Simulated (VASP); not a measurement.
# Ca8H7Br8 (a cell with a defect) in VASP: further runs

Runs on Ca8H7Br8 (a cell with a defect). Level: PBE. Tasks: single point.

All numbers are computed with VASP 6.6.1; they aren't measurements. Logs are shortened: lines on timing, memory, paths and dates and some standing lists are left out, and cuts for length are marked.

## Step 1: The crystal as given

The cell holds a defect, 23 atoms: a = 7.793 Å, b = 7.793 Å, c = 7.990 Å, α = 90.00°, β = 90.00°, γ = 90.00°.

## Step 2: Single point, PBE

Input file INCAR:

```
SYSTEM = Ca8H7Br8
ALGO = Fast
EDIFF = 1E-6
ENCUT = 520
GGA = PE
ISIF = 2
ISMEAR = -1
LASPH = .TRUE.
LCHARG = .TRUE.
LELF = .TRUE.
LREAL = Auto
LVHAR = .TRUE.
LWAVE = .FALSE.
NBANDS = 88
NELM = 100
PREC = Accurate
SIGMA = 0.05
```

Input file KPOINTS:

```
k-points
0
G
  2 2 2
  0 0 0
```

Input file POSCAR:

```
Ca8H7Br8
1.0
    7.7928500000      0.0000000000      0.0000000000
    0.0000000000      7.7928500000      0.0000000000
    0.0000000000      0.0000000000      7.9897920000
Ca H Br
8 7 8
Direct
    0.0005510179      0.2508349320      0.1569157245
    0.2500343263      0.0054121406      0.8353179908
   -0.0046423324      0.7508315956      0.1642152887
    0.2499166544      0.4962318022      0.8352101031
    0.4993464522      0.2508638046      0.1570488944
    0.7499224289      0.0001958205      0.8426238130
    0.5045238905      0.7507993866      0.1644656081
    0.7498274701      0.5013784431      0.8425795065
    0.0014069307     -0.0005253534     -0.0001633334
    0.2499928781      0.2509278377     -0.0024081979
    0.0012072605      0.5021909828     -0.0002506949
    0.4986372123     -0.0004525944     -0.0001555735
    0.7498847020      0.2508158119     -0.0001688404
    0.4984918226      0.5021888013     -0.0002207817
    0.7498727680      0.7507615314      0.0019212015
   -0.0023443285      0.2507973335      0.6762530239
    0.2500119982     -0.0005924662      0.3209516593
    0.0016150702      0.7508904958      0.6786835001
    0.2498631438      0.5022815786      0.3210646785
    0.5021980405      0.2507072509      0.6759282344
    0.7500995143      0.0030430459      0.3235457193
    0.4986758375      0.7506904406      0.6784706035
    0.7499690101      0.4985884497      0.3234397091
```

Potentials or basis: VASP PAW PBE potentials, release 64 (Ca_sv, H, Br).

Launch:

```sh
cat potpaw_PBE.64/Ca_sv/POTCAR potpaw_PBE.64/H/POTCAR potpaw_PBE.64/Br/POTCAR > POTCAR
mpirun -np 1 vasp_std > vasp.out
```

OUTCAR:

```text
SYSTEM = Ca8H7Br8
   EDIFF = 1E-6
   ENCUT = 520
   GGA = PE
   ISIF = 2
   ISMEAR = -1
   LASPH = .TRUE.
   LREAL = Auto
   NELM = 100
   PREC = Accurate

 ion  position               nearest neighbor table
   1  0.001  0.251  0.157-
   2  0.250  0.005  0.835-
   3  0.995  0.751  0.164-
   4  0.250  0.496  0.835-
   5  0.499  0.251  0.157-
   6  0.750  0.000  0.843-
[... 15 lines left out ...]
  22  0.499  0.751  0.678-
  23  0.750  0.499  0.323-

  LATTYP: Found a simple tetragonal cell.
 ALAT       =     7.7928500000
 C/A-ratio  =     1.0252721405

  Lattice vectors:

 A1 = (   7.7928500000,   0.0000000000,   0.0000000000)
 A2 = (   0.0000000000,   7.7928500000,   0.0000000000)
 A3 = (   0.0000000000,   0.0000000000,   7.9897920000)

Analysis of symmetry for initial positions (statically):
=====================================================================
 Subroutine PRICEL returns:
 Original cell was already a primitive cell.

 Routine SETGRP: Setting up the symmetry group for a
 simple tetragonal supercell.

 Subroutine GETGRP returns: Found  1 space group operations
 (whereof  1 operations were pure point group operations)
 out of a pool of 16 trial point group operations.

The static configuration has the point symmetry C_1 .

Analysis of symmetry for dynamics (positions and initial velocities):
=====================================================================
 Subroutine PRICEL returns:
 Original cell was already a primitive cell.

 Routine SETGRP: Setting up the symmetry group for a
 simple tetragonal supercell.

 Subroutine GETGRP returns: Found  1 space group operations
 (whereof  1 operations were pure point group operations)
 out of a pool of 16 trial point group operations.

The dynamic configuration has the point symmetry C_1 .

 Subroutine INISYM returns: Found  1 space group operations
 (whereof  1 operations are pure point group operations),
 and found     1 'primitive' translations

----------------------------------------------------------------------------------------

                                     Primitive cell

  volume of cell :     485.2082

  direct lattice vectors                    reciprocal lattice vectors
     7.792850000  0.000000000  0.000000000     0.128322757  0.000000000  0.000000000
     0.000000000  7.792850000  0.000000000     0.000000000  0.128322757  0.000000000
     0.000000000  0.000000000  7.989792000     0.000000000  0.000000000  0.125159704

  length of vectors
     7.792850000  7.792850000  7.989792000     0.128322757  0.128322757  0.125159704

  position of ions in fractional coordinates (direct lattice)
     0.000551018  0.250834932  0.156915725
     0.250034326  0.005412141  0.835317991
     0.995357668  0.750831596  0.164215289
     0.249916654  0.496231802  0.835210103
     0.499346452  0.250863805  0.157048894
     0.749922429  0.000195820  0.842623813
[... 15 lines left out ...]
     0.498675838  0.750690441  0.678470604
     0.749969010  0.498588450  0.323439709

  ion indices of the primitive-cell ions
   primitive index   ion index
                 1           1
                 2           2
                 3           3
                 4           4
                 5           5
                 6           6
[... 15 lines left out ...]
                22          22
                23          23

----------------------------------------------------------------------------------------

 KPOINTS: k-points

Automatic generation of k-mesh.
 Grid dimensions read from file:
 generate k-points for:    2    2    2

 Generating k-lattice:

  Cartesian coordinates                     Fractional coordinates (reciprocal lattice)
     0.064161379  0.000000000  0.000000000     0.500000000  0.000000000  0.000000000
     0.000000000  0.064161379  0.000000000     0.000000000  0.500000000  0.000000000
     0.000000000  0.000000000  0.062579852     0.000000000  0.000000000  0.500000000

  Length of vectors
     0.064161379  0.064161379  0.062579852

  Shift w.r.t. Gamma in fractional coordinates (k-lattice)
     0.000000000  0.000000000  0.000000000

 Subroutine IBZKPT returns following result:
 ===========================================

 Found      8 irreducible k-points:

 Following reciprocal coordinates:
            Coordinates               Weight
  0.000000  0.000000  0.000000      1.000000
  0.500000  0.000000  0.000000      1.000000
  0.000000  0.500000  0.000000      1.000000
  0.500000  0.500000  0.000000      1.000000
  0.000000  0.000000  0.500000      1.000000
  0.500000  0.000000  0.500000      1.000000
  0.000000  0.500000  0.500000      1.000000
  0.500000  0.500000  0.500000      1.000000
   k-points           NKPTS =      8   k-points in BZ     NKDIM =      8   number of bands    NBANDS=     88
   number of dos      NEDOS =    301   number of ions     NIONS =     23
   total plane-waves  NPLWV = 216000
   dimension x,y,z NGX =    60 NGY =   60 NGZ =   60
   dimension x,y,z NGXF=   120 NGYF=  120 NGZF=  120
   ions per type =               8   7   8
   NGX,Y,Z   is equivalent  to a cutoff of  12.80, 12.80, 12.48 a.u.
   NGXF,Y,Z  is equivalent  to a cutoff of  25.60, 25.60, 24.97 a.u.
 SYSTEM =  Ca8H7Br8
   PREC   = accura    normal or accurate (medium, high low for compatibility)
   ISTART =      0    job   : 0-new  1-cont  2-samecut
   ICHARG =      2    charge: 1-file 2-atom 10-const
   ISPIN  =      1    spin polarized calculation?
   LNONCOLLINEAR =      F non collinear calculations
   LSORBIT =      F    spin-orbit coupling
   LASPH  =      T    aspherical Exc in radial PAW
   ENCUT  =  520.0 eV  38.22 Ry    6.18 a.u.  14.49 14.49 14.86*2*pi/ulx,y,z
   NELM   =    100;   NELMIN=  2; NELMDL= -5     # of ELM steps
   EDIFF  = 0.1E-05   stopping-criterion for ELM
   LREAL  =      T    real-space projection
   EDIFFG = 0.1E-04   stopping-criterion for IOM
   NSW    =      0    number of steps for IOM
   IBRION =     -1    ionic relax: 0-MD 1-quasi-New 2-CG
   NFREE  =      0    steps in history (QN), initial steepest desc. (CG)
   ISIF   =      2    stress and relaxation
   ISYM   =      2    0-nonsym 1-usesym 2-fastsym
   POTIM  = 0.5000    time-step for ionic-motion
   TEBEG  =    0.0;   TEEND  =   0.0 temperature during run
   PSTRESS=    0.0 pullay stress
   NELECT =     143.0000    total number of electrons
   NUPDOWN=      -1.0000    fix difference up-down
   EMIN   =  10.00;   EMAX   =-10.00  energy-range for DOS
   EFERMI =   0.00;   METHOD = LEGACY
   ISMEAR =    -1;   SIGMA  =   0.05  broadening in eV -4-tet -1-fermi 0-gaus
   EFERMI_NEDOS =   21; number of points for ismear=-14 and -15
   IALGO  =     68    algorithm
   IMIX   =      4    mixing-type and parameters
     AMIX     =   0.40;   BMIX     =  1.00
     AMIX_MAG =   1.60;   BMIX_MAG =  1.00
  volume/ion in A,a.u.               =      21.10       142.36
  Fermi-wavevector in a.u.,A,eV,Ry     =   1.089459  2.058779 16.149033  1.186920
  Thomas-Fermi vector in A             =   2.225662
   LORBIT       =      0    0 simple, 1 ext, 2 COOP (PROOUT), +10 PAW based schemes
   GGA     = PE    functional components
   LHFCALC =     F    Hartree Fock is set to
   AEXX    =    0.0000 exact exchange contribution
   IVDW    =     0    specifies the selected vdW correction
   LEPSILON=     F    determine dielectric tensor
   LRPA    =     F    only Hartree local field effects (RPA)
 non-spin polarized calculation
 RMM-DIIS sequential band-by-band and
  energy-cutoff  :      520.00
  volume of cell :      485.21
 maximum number of plane-waves:     13096
 NGX is ok and might be reduce to    60
   NGX = 29   NGY = 29   NGZ = 29

 number of electron     143.0000013 magnetization

 Free energy of the ion-electron system (eV)
  ---------------------------------------------------
  ext. energy  EPLUGINS =         0.00000000
  ---------------------------------------------------
  free energy    TOTEN  =       -82.69595436 eV

  energy without entropy =      -82.64069737  energy(sigma->0) =      -82.66832586

 E-fermi :   3.9692     XC(G=0):  -8.7371

 val. band max:        3.9559765315   @ k =   0.0000   0.5000   0.0000
 cond. band min:       3.9890024409   @ k =   0.5000   0.0000   0.5000
 fundamental gap:      0.0330259095
 Fermi energy:         3.9691854955

 k-point     1 :       0.0000    0.0000    0.0000
  band No.  band energies     occupation
      1     -38.2150      2.00000
      2     -38.2050      2.00000
      3     -38.2041      2.00000
      4     -38.2039      2.00000
      5     -38.1524      2.00000
      6     -38.1472      2.00000
[... 75 lines left out ...]
     82       6.0848      0.00000
     83       6.1712      0.00000

 k-point     2 :       0.5000    0.0000    0.0000
  band No.  band energies     occupation
      1     -38.2134      2.00000
      2     -38.2071      2.00000
      3     -38.2041      2.00000
      4     -38.2031      2.00000
      5     -38.1514      2.00000
      6     -38.1480      2.00000
[... 75 lines left out ...]
     82       5.8818      0.00000
     83       5.9286      0.00000

 k-point     3 :       0.0000    0.5000    0.0000
  band No.  band energies     occupation
      1     -38.2133      2.00000
      2     -38.2074      2.00000
      3     -38.2038      2.00000
      4     -38.2033      2.00000
      5     -38.1516      2.00000
      6     -38.1475      2.00000
[... 75 lines left out ...]
     82       5.8818      0.00000
     83       5.9288      0.00000

 k-point     4 :       0.5000    0.5000    0.0000
  band No.  band energies     occupation
      1     -38.2113      2.00000
      2     -38.2073      2.00000
      3     -38.2069      2.00000
      4     -38.2020      2.00000
      5     -38.1498      2.00000
      6     -38.1479      2.00000
[... 75 lines left out ...]
     82       6.0269      0.00000
     83       6.0310      0.00000

 k-point     5 :       0.0000    0.0000    0.5000
  band No.  band energies     occupation
      1     -38.2150      2.00000
      2     -38.2050      2.00000
      3     -38.2041      2.00000
      4     -38.2039      2.00000
      5     -38.1524      2.00000
      6     -38.1472      2.00000
[... 75 lines left out ...]
     82       6.0994      0.00000
     83       6.2937      0.00000

 k-point     6 :       0.5000    0.0000    0.5000
  band No.  band energies     occupation
      1     -38.2134      2.00000
      2     -38.2071      2.00000
      3     -38.2041      2.00000
      4     -38.2031      2.00000
      5     -38.1514      2.00000
      6     -38.1480      2.00000
[... 75 lines left out ...]
     82       6.0260      0.00000
     83       6.0634      0.00000

 k-point     7 :       0.0000    0.5000    0.5000
  band No.  band energies     occupation
      1     -38.2133      2.00000
      2     -38.2074      2.00000
      3     -38.2038      2.00000
      4     -38.2033      2.00000
      5     -38.1516      2.00000
      6     -38.1475      2.00000
[... 75 lines left out ...]
     82       6.0263      0.00000
     83       6.0615      0.00000

 k-point     8 :       0.5000    0.5000    0.5000
  band No.  band energies     occupation
      1     -38.2113      2.00000
      2     -38.2073      2.00000
      3     -38.2069      2.00000
      4     -38.2020      2.00000
      5     -38.1498      2.00000
      6     -38.1479      2.00000
[... 75 lines left out ...]
     82       6.2542      0.00000
     83       6.2884      0.00000
 [bands above 83 left out]

------------------------ aborting loop because EDIFF is reached ----------------------------------------

  FORCE on cell =-STRESS in cart. coord.  units (eV):
  Direction    XX          YY          ZZ          XY          YZ          ZX
  --------------------------------------------------------------------------------------
  -------------------------------------------------------------------------------------
  Total       -0.3865202     -0.3806083      2.3920908      0.0007431     -0.0005831      0.0008035
  in kB       -1.2763057     -1.2567843      7.8987820      0.0024538     -0.0019255      0.0026532
  external PRESSURE =       1.7885640 kB  Pullay stress =       0.0000000 kB

 VOLUME and BASIS-vectors are now :
 -----------------------------------------------------------------------------
  energy-cutoff  :      520.00
  volume of cell :      485.21
      direct lattice vectors                 reciprocal lattice vectors
     7.792850000  0.000000000  0.000000000     0.128322757  0.000000000  0.000000000
     0.000000000  7.792850000  0.000000000     0.000000000  0.128322757  0.000000000
     0.000000000  0.000000000  7.989792000     0.000000000  0.000000000  0.125159704

 POSITION                                       TOTAL-FORCE (eV/Angst)
 -----------------------------------------------------------------------------------
      0.00429      1.95472      1.25372         0.000005      0.000618     -0.000244
      1.94848      0.04218      6.67402         0.000142      0.005462      0.003522
      7.75667      5.85112      1.31205        -0.004005      0.000325     -0.004291
      1.94756      3.86706      6.67316         0.001450     -0.003994      0.003791
      3.89133      1.95494      1.25479        -0.000028     -0.000270     -0.000059
      5.84403      0.00153      6.73239         0.000996      0.000468      0.000753
[... 15 lines left out ...]
      3.88611      5.85002      5.42084         0.015686      0.002192     -0.025767
      5.84440      3.88543      2.58422        -0.000098     -0.010859      0.028997
 -----------------------------------------------------------------------------------
    total drift:                                0.001686     -0.013482      0.006779

  FREE ENERGIE OF THE ION-ELECTRON SYSTEM (eV)
  ---------------------------------------------------
  free  energy   TOTEN  =       -82.6959543572 eV

  energy  without entropy=      -82.6406973705  energy(sigma->0) =      -82.66832586
```

Run time: 11 min. Hardware: 1 thread of Intel Xeon 6975P-C (Granite Rapids), shared host; peak memory 0.6 GiB.

What came out:

- Free energy: -82.6960 eV
- Pressure: 0.2 GPa
- Largest force: 0.032 eV/Å
- Band gap on the k mesh: none (metal or under the smearing width)

Forces in eV/Å, atoms in the order of the input:
```
Ca   0.000  0.001  0.000
Ca   0.000  0.005  0.004
Ca  -0.004  0.000 -0.004
Ca   0.001 -0.004  0.004
Ca   0.000  0.000  0.000
Ca   0.001  0.000  0.001
Ca   0.005  0.002 -0.007
Ca   0.002  0.001  0.000
H    0.013 -0.014 -0.001
H    0.000 -0.001  0.019
H    0.016  0.015  0.000
H   -0.015 -0.016 -0.001
H    0.000  0.000 -0.001
H   -0.014  0.015  0.000
H    0.000  0.002 -0.018
Br  -0.009 -0.001 -0.028
Br   0.000  0.013  0.030
Br  -0.021 -0.001 -0.025
Br   0.001 -0.017  0.022
Br   0.009 -0.002 -0.023
Br  -0.002  0.010  0.026
Br   0.016  0.002 -0.026
Br   0.000 -0.011  0.029
```

Stress tensor (GPa, compression positive):
```
-0.13  0.00  0.00
 0.00 -0.13  0.00
 0.00  0.00  0.79
```

Caveat: the k mesh is coarse (spacing up to 0.40 Å⁻¹), so the values aren't converged; an odd number of electrons without spin polarisation forces a metal; a magnetic or distorted state may lie lower.

## Step 3: Single point, PBE

Input file INCAR:

```
PREC = Accurate
ENCUT = 520
EDIFF = 1E-7
ISMEAR = -1
SIGMA = 0.05
LREAL = Auto
LASPH = T
NELM = 60
ALGO = Fast
ISIF = 2
LWAVE = F
LCHARG = F
GGA = PE
NBANDS = 88
```

Input file KPOINTS:

```
Automatic mesh
0
Gamma
  2 2 2
```

Input file POSCAR:

```
Ca8H7Br8
1.0
    7.7928500000      0.0000000000      0.0000000000
    0.0000000000      7.7928500000      0.0000000000
    0.0000000000      0.0000000000      7.9897920000
Ca H Br
8 7 8
Direct
    0.0045549446      0.2475103460      0.1596646070
    0.2566750290      0.0050188314      0.8160489034
   -0.0043029187      0.7440407553      0.1834875051
    0.2463473569      0.4994555265      0.8337962991
    0.4971335262      0.2495346375      0.1530161236
    0.7531630918     -0.0038201685      0.8398669202
    0.5012639792      0.7543852377      0.1658175832
    0.7511535574      0.5035768685      0.8466056438
    0.0596472407     -0.0588372675     -0.0001824828
    0.2464235806      0.2512324759     -0.0045396676
    0.0027835773      0.5026488384      0.0047438031
    0.4980457727     -0.0020921742     -0.0051570804
    0.7547323508      0.2459501979     -0.0002087664
    0.4941339818      0.5065983562     -0.0001947485
    0.7494842067      0.7543319838      0.0041436623
   -0.0048386662      0.2505382498      0.6775824702
    0.2549828368      0.0057602803      0.3355296358
   -0.0049731485      0.7457903078      0.6641245479
    0.2512571139      0.4988936012      0.3248561414
    0.5073953688      0.2568431318      0.6760154707
    0.7502339965      0.0055452113      0.3220387965
    0.5018732556      0.7494323643      0.6746899043
    0.7438661080      0.4933161809      0.3235722532
```

Potentials or basis: VASP PAW PBE potentials, release 64 (Ca_sv, H, Br).

Launch:

```sh
cat potpaw_PBE.64/Ca_sv/POTCAR potpaw_PBE.64/H/POTCAR potpaw_PBE.64/Br/POTCAR > POTCAR
mpirun -np 1 vasp_std > vasp.out
```

Run time: 12 min. Hardware: 1 thread of Intel Xeon 6975P-C (Granite Rapids), shared host; peak memory 0.6 GiB.

Results (log left out):

```
Free energy            : -82.3702 eV
Pressure               : 0.0 GPa
Largest force          : 0.755 eV/Å
Band gap on the k mesh : none (metal or under the smearing width)
```

Forces in eV/Å, atoms in the order of the input:
```
Ca   0.042 -0.049 -0.067
Ca   0.019 -0.031  0.078
Ca   0.032 -0.019 -0.078
Ca   0.061 -0.042  0.030
Ca   0.027  0.015 -0.047
Ca   0.049 -0.042  0.068
Ca   0.043 -0.061 -0.030
Ca  -0.014 -0.026  0.047
H   -0.534  0.534  0.000
H    0.051 -0.045 -0.014
H   -0.002  0.013 -0.025
H   -0.012  0.003  0.025
H    0.020 -0.019  0.000
H    0.024 -0.024  0.000
H    0.046 -0.051  0.014
Br   0.022 -0.055  0.006
Br   0.000 -0.037 -0.011
Br   0.037  0.000  0.011
Br  -0.003 -0.009  0.021
Br   0.002 -0.034  0.034
Br   0.050 -0.018 -0.008
Br   0.008  0.001 -0.016
Br   0.033 -0.003 -0.036
```

Stress tensor (GPa, compression positive):
```
-0.25  0.20  0.05
 0.20 -0.25  0.05
 0.05  0.05  0.51
```

Levels at points of the mesh, in eV from the Fermi level:
```tsv
k point	band 69	band 70	band 71	band 72	band 73	band 74
(0.00, 0.00, 0.00)	-3.62	-3.57	-3.45	-0.12	0.73	0.74
(0.50, 0.00, 0.00)	-3.75	-3.66	-3.52	-0.02	1.03	1.07
(0.00, 0.50, 0.00)	-3.75	-3.66	-3.52	-0.02	1.03	1.07
(0.50, 0.50, 0.00)	-3.78	-3.75	-3.55	0.06	1.21	1.25
(0.00, 0.00, 0.50)	-3.89	-3.68	-3.28	-0.12	0.63	1.00
(0.50, 0.00, 0.50)	-3.70	-3.51	-3.47	0.02	1.31	1.33
(0.00, 0.50, 0.50)	-3.70	-3.51	-3.47	0.02	1.31	1.33
(0.50, 0.50, 0.50)	-3.76	-3.70	-3.52	0.18	1.29	1.31
```

Caveat: the k mesh is coarse (spacing up to 0.40 Å⁻¹), so the values aren't converged; an odd number of electrons without spin polarisation forces a metal; a magnetic or distorted state may lie lower.
